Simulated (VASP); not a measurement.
# Which magnetic order does NiI2 take?

Wanted: the lowest of several collinear orders of NiI2. The start is a cell from a database of measured crystal structures.

Method: PBEsol, DFT+U (Ni d 6 eV), spin-polarised, from parallel moments; plane waves and PAW (Ni, I), in the first sound run; inputs show where later runs differ, in VASP 6.6.1.

Most raw output is cut from this account.

The database entry behind the starting cell differs from later determinations by our own check (an axis about 0.9 % short against later determinations), so it need not match the best structure at ambient conditions.

### 1. Set-up

It takes space group R-3m (No. 166, trigonal). The conventional cell has a = 3.892 Å, b = 3.892 Å, c = 19.634 Å, α = 90.00°, β = 90.00°, γ = 120.00°. Nearest to Ni lie 6 I at 2.78 Å. Nearest to I lie 3 Ni at 2.78 Å. Farther neighbours and most contacts between anions are not listed.

### 2. Magnetic order, 3 atoms, start order ferro

Each run starts from other signs of the moments at the same geometry and cutoff; gentle mixing helps it keep them. Any wave vector in a name is a fraction of the reciprocal vectors of the first cell as typed.

INCAR reads:

```
SYSTEM = NiI2
PREC = Accurate
ENCUT = 350
EDIFF = 1E-06
NELM = 150
ISMEAR = -1
SIGMA = 0.1
LREAL = .FALSE.
ALGO = Normal
GGA = PS
NBANDS = 19
ISPIN = 2
MAGMOM = 2 0 0
LDAU = .TRUE.
LDAUTYPE = 2
LDAUL = 2 -1
LDAUU = 6 0
LDAUJ = 0 0
LDAUPRINT = 1
LASPH = .TRUE.
LMAXMIX = 4
LORBIT = 11
LWAVE = .FALSE.
LCHARG = .TRUE.
KPAR = 4
AMIX = 0.2
BMIX = 1E-04
AMIX_MAG = 0.8
BMIX_MAG = 1E-04
```

POSCAR reads:

```
NiI2
1.0
    1.9460000000      1.1235236238      6.5446666667
   -1.9460000000      1.1235236238      6.5446666667
    0.0000000000     -2.2470472477      6.5446666667
Ni I
1 2
Direct
    0.0000000000      0.0000000000      0.0000000000
    0.2500000000      0.2500000000      0.2500000000
    0.7500000000      0.7500000000      0.7500000000
```

KPOINTS reads:

```
Automatic mesh
0
Gamma
10 10 10
0 0 0
```

The projector-augmented-wave data sets are Ni and I (PBE family, release 64).

Launch:

```console
mpirun -np 4 vasp_std
```

Elapsed: 1.8 min, on 4 MPI ranks of Intel Xeon 6975P-C (Granite Rapids), shared host; peak memory 1.6 GiB; 7.1 min of CPU time.

The cell holds one magnetic atom, so no antiferromagnetic order fits into it. The gap is read on the k-mesh alone, so it is an upper bound where the band edges lie off the mesh. The PAW data sets were made with PBE, which is usual practice but a small mismatch for other functionals.

This step gave:

- electronic cycles: 20
- electrons: 24
- free energy (TOTEN): -7.549 eV
- energy at zero smearing: -7.549 eV
- Fermi energy: 5.168 eV
- moment of the cell, from the last line of the log: 1.999 μB
- metallic: no
- gap on the k-mesh: 1.128 eV
- least direct gap on the k-mesh: 1.358 eV

Spin moment in the PAW sphere by atom:

```tsv
atom	spin moment in the PAW sphere (μB)
Ni1	1.56
I2	0.15
I3	0.15
```

Force by atom:

```tsv
atom	x (eV/Å)	y (eV/Å)	z (eV/Å)	size
Ni1	0.000	0.000	0.000	0.000
I2	0.000	0.000	0.711	0.711
I3	0.000	0.000	-0.711	0.711
```

Spin density in the ac plane of the conventional cell at fractional y = 0.000, with atoms of Ni and I within 0.2 Å of it.

Ten even steps from '_' (0.0 e/Å³) to '@' (1.5 e/Å³), each cell a mean:
```
**==..__________________::++
____________________________
____________________________
____________________________
____________________________
____________________________
____________________________
____________________________
____________________________
____________________________
____________________________
____________________________
____________________________
____________________________
____________________________
____________________________
____________________________
____________________________
____________________________
____________________________
____________________________
____________________________
____________________________
@@**::__________________--%%
```
Columns run along a (3.9 Å), rows up along c (19.6 Å), edges of the conventional cell, whose origin can differ from the input's. Atoms in or near the plane, at fractional coordinates: Ni at (0.00, 0.00), I at (0.00, 0.25), I at (0.00, 0.75).

Valence density in the ac plane of the conventional cell at fractional y = 0.000, with atoms of Ni and I within 0.2 Å of it. It is the smooth field of the valence electrons, not physical close to the nuclei.

Ten steps, logarithmic in the rise over the least value, from '_' (-0.03 × 1e0 e/Å³) to '@' (8.15 × 1e0 e/Å³), each cell a mean:
```
@@%%++--::::::::::::--==**%%
::::::::------------::::::::
......::::--------::::......
............................
==----::::..........::----==
..--====--::....::::======::
--======--::::::::--======--
------::::::::::::::::::----
........::::------::::......
......::------==----::::....
......::::--------::::......
____......................__
__..........::::::........__
......::::----------::......
......::::----------::::....
......::::::----::::::......
==------::::::::::::::----==
__--====--::::..::--======::
--======--::......::--====--
----::::............::::----
............::::::..........
......::::----------::::....
----::::------------::::::--
@@%%**--::::::::::::--==##@@
```
Columns run along a (3.9 Å), rows up along c (19.6 Å), edges of the conventional cell, whose origin can differ from the input's. Atoms in or near the plane, at fractional coordinates: Ni at (0.00, 0.00), I at (0.00, 0.25), I at (0.00, 0.75).

The largest moment at the end is 1.56 μB, and the moments of the cell sum to 2.00 μB.

### 3. Magnetic order, 6 atoms, start order antiferro q=(0,0,1/2)

This step: PBEsol, DFT+U (Ni d 6 eV), spin-polarised, from moments of both signs; plane waves and PAW (Ni, I) (VASP 6.6.1).

System of this step: NiI2. The structure is trigonal, space group R-3m (No. 166). Conventional cell: a = 3.892 Å, b = 3.892 Å, c = 19.634 Å, α = 90.00°, β = 90.00°, γ = 120.00°. Nearest to Ni lie 6 I at 2.78 Å. I has 3 Ni at 2.78 Å nearest. Farther neighbours and most contacts between anions are not listed.

INCAR: that of step 2 with these lines changed.

```diff
@@ -10,5 +10,5 @@
 GGA = PS
-NBANDS = 19
+NBANDS = 33
 ISPIN = 2
-MAGMOM = 2 0 0
+MAGMOM = 2 -2 0 0 0 0
 LDAU = .TRUE.
```

POSCAR reads:

```
NiI2
1.0
    1.9460000000      1.1235236238      6.5446666667
   -1.9460000000      1.1235236238      6.5446666667
    0.0000000000     -4.4940944954     13.0893333334
Ni I
2 4
Direct
    0.0000000000      0.0000000000      0.0000000000
    0.0000000000      0.0000000000      0.5000000000
    0.2500000000      0.2500000000      0.1250000000
    0.2500000000      0.2500000000      0.6250000000
    0.7500000000      0.7500000000      0.3750000000
    0.7500000000      0.7500000000      0.8750000000
```

KPOINTS reads:

```
Automatic mesh
0
Gamma
10 10 5
0 0 0
```

Launch:

```console
mpirun -np 4 vasp_std
```

The job ended after 8.9 min (4 MPI ranks; peak memory 3.8 GiB).

The magnetic state follows from one typed start and may not be the lowest.

This step gave:

- electronic cycles: 21
- electrons: 48
- free energy (TOTEN): -15.10 eV
- energy at zero smearing: -15.10 eV
- Fermi energy: 5.172 eV
- gap on the k-mesh: 1.363 eV
- least direct gap on the k-mesh: 1.485 eV

Spin moment in the PAW sphere by atom:

```tsv
atom	spin moment in the PAW sphere (μB)
Ni1	1.56
Ni2	-1.56
I3	0.05
I4	-0.05
I5	-0.05
I6	0.05
```

Force by atom:

```tsv
atom	x (eV/Å)	y (eV/Å)	z (eV/Å)	size
Ni1	0.000	0.000	0.000	0.000
Ni2	0.000	0.000	0.000	0.000
I3	0.000	0.003	0.691	0.691
I4	0.000	0.003	0.691	0.691
I5	0.000	-0.003	-0.691	0.691
I6	0.000	-0.003	-0.691	0.691
```

Spin density in the ac plane at fractional y = 0.000, with atoms of Ni within 0.2 Å of it.

Ten even steps from '0' (-2.2 e/Å³) to '9' (2.2 e/Å³), each cell a mean:
```
8975545555555544455
5665554555555544445
4555555455555555444
4455555445555555544
4455444444555555554
4444554444555555555
5444444445555544555
5544444444555555445
5554444444455444445
5555444444445444444
4455554444444544322
0344544444444454420
1024454444444455544
4334445444444455554
5444444544444444555
5544444554444444455
5544555555444444445
5555445555444444444
4555555554444455444
4455555555444444554
4445555555544555554
4444555555554555555
5544445555555455677
9655455555555545579
```
Columns run along a (6.9 Å), rows up along c (13.8 Å). Atoms in or near the plane, at fractional coordinates: Ni at (0.00, 0.00), Ni at (0.00, 0.50).

Valence density in the ac plane at fractional y = 0.000, with atoms of Ni within 0.2 Å of it. It is the smooth field of the valence electrons, not physical close to the nuclei.

Ten steps, logarithmic in the rise over the least value, from '_' (0 e/Å³) to '@' (11 e/Å³), each cell a mean:
```
@@@@##==::..........____________..--##
==**##**--::::::--::::..____________::
..::--==--::::::--------::..__________
....::::::::....::--====----::________
....::::::::......::----====--::..____
__..::--------::......::--------::..__
____..::--====--::......::::------::..
______..::--====----::......::::::::..
..________..----==----::..::::::::::..
..__________..::--------::::::==++==::
++::____________....::::::::::==##%%##
@@##--....____________........::==%%@@
@@@@##==::..........____________..--##
==**##**--::::::--::::..____________::
..::--==--::::::--------::..__________
....::::::::....::--====----::________
....::::::::......::----====--::..____
__..::--------::......::--------::..__
____..::--====--::......::::------::..
______..::--====----::......::::::::..
..________..----==----::..::::::::::..
..__________..::--------::::::==++==::
++::____________....::::::::::==##%%##
@@##--....____________........::==%%@@
```
Columns run along a (6.9 Å), rows up along c (13.8 Å). Atoms in or near the plane, at fractional coordinates: Ni at (0.00, 0.00), Ni at (0.00, 0.50).

The largest moment at the end is 1.56 μB, and the moments of the cell sum to 0.00 μB.

### 4. Spin-orbit coupling, axis [-0.0, -0.0, 1.0]

This step: PBEsol, DFT+U (Ni d 6 eV), spin-orbit coupling, spin-polarised from an antiferromagnetic start; plane waves and PAW (Ni, I) (VASP 6.6.1).

SAXIS turns the moments; symmetry is off, so that every direction uses the same k-points.

INCAR reads:

```
SYSTEM = NiI2
PREC = Accurate
ENCUT = 350
EDIFF = 1E-07
NELM = 150
ISMEAR = -1
SIGMA = 0.1
LREAL = .FALSE.
ALGO = Normal
GGA = PS
LNONCOLLINEAR = .TRUE.
MAGMOM = 0 0 1.559 0 0 -1.559 0 0 0.047 0 0 -0.047 0 0 -0.047 0 0 0.047
NBANDS = 60
GGA_COMPAT = .FALSE.
LASPH = .TRUE.
LSORBIT = .TRUE.
LORBMOM = .TRUE.
ISYM = -1
LDAU = .TRUE.
LDAUTYPE = 2
LDAUL = 2 -1
LDAUU = 6 0
LDAUJ = 0 0
LDAUPRINT = 1
LMAXMIX = 4
LORBIT = 11
LWAVE = .FALSE.
LCHARG = .FALSE.
KPAR = 4
AMIX = 0.2
BMIX = 1E-04
AMIX_MAG = 0.8
BMIX_MAG = 1E-04
SAXIS = -0 -0 1
ISIF = 0
```

POSCAR is that of step 3.

KPOINTS reads:

```
Automatic mesh
0
Gamma
8 8 4
0 0 0
```

Launch:

```console
mpirun -np 4 vasp_ncl
```

Wall time 27 min (4 MPI ranks); peak memory 9.1 GiB.

The run was stopped at its time limit, and its numbers are not used.

### 5. Spin-orbit coupling, axis [-1.0, 0.0, 0.0]

INCAR: that of step 4 with these lines changed.

```diff
@@ -33,3 +33,3 @@
 BMIX_MAG = 1E-04
-SAXIS = -0 -0 1
+SAXIS = -1 0 0
 ISIF = 0
```

POSCAR is that of step 4.

KPOINTS is that of step 4.

Launch:

```console
mpirun -np 4 vasp_ncl
```

Elapsed: 13 min, on 4 MPI ranks; peak memory 8.8 GiB.

The run was stopped at its time limit, and its numbers are not used.

### 6. Summary

This step: collinear magnetic orders, PBEsol, DFT+U (Ni d 6 eV); plane waves and PAW (VASP 6.6.1).

Derived from the runs above.

This step gave:

- mean moment in the lowest run: 1.559 μB

Orders, by row:

```tsv
order	signs	energy above the lowest (meV/magnetic atom)	total moment (μB)	mean moment on carriers (μB)	gap on the mesh (eV)	signs at the end, of the atoms given a moment
ferro	+	0.37	1.999	1.561	1.128	+
antiferro q=(0,0,1/2)	+-	0	0	1.559	1.363	+-
```

### 7. What came out

| Property | Result |
| --- | --- |
| lowest order | antiferro q=(0,0,1/2) |
| mean moment in the lowest run | 1.56 μB |

The lowest run started as antiferro q=(0,0,1/2) and holds 1.56 μB on average over the atoms that were given a moment; the next state, from ferro, lies 0.4 meV a magnetic atom higher. The starts antiferro q=(0,0,1/2) and ferro ended within 0.5 meV of each other. It ends with the signs +- and a net moment of 0.00 μB a cell: opposed moments that cancel. Only these collinear orders were tried, and their comparison leaves spin-orbit coupling out.

[Lines on the potential files, build, host, timing and source positions are cut from VASP's logs without a mark.]

[Logs are printed without paths, hosts, clocks, repeated set-up lines and the standing remarks that a program may print on its own settings, such as how far it seeks lower states.]

[Hosts, paths, dates, database ids (printed as entryN), source tags and the programs' standing remarks are cut or masked in the printed files.]

[Runs that stopped without an error message from VASP are left out.]

[In band tables of VASP the shares of atoms and orbitals are scaled to a sum of 1 inside the atoms' spheres.]
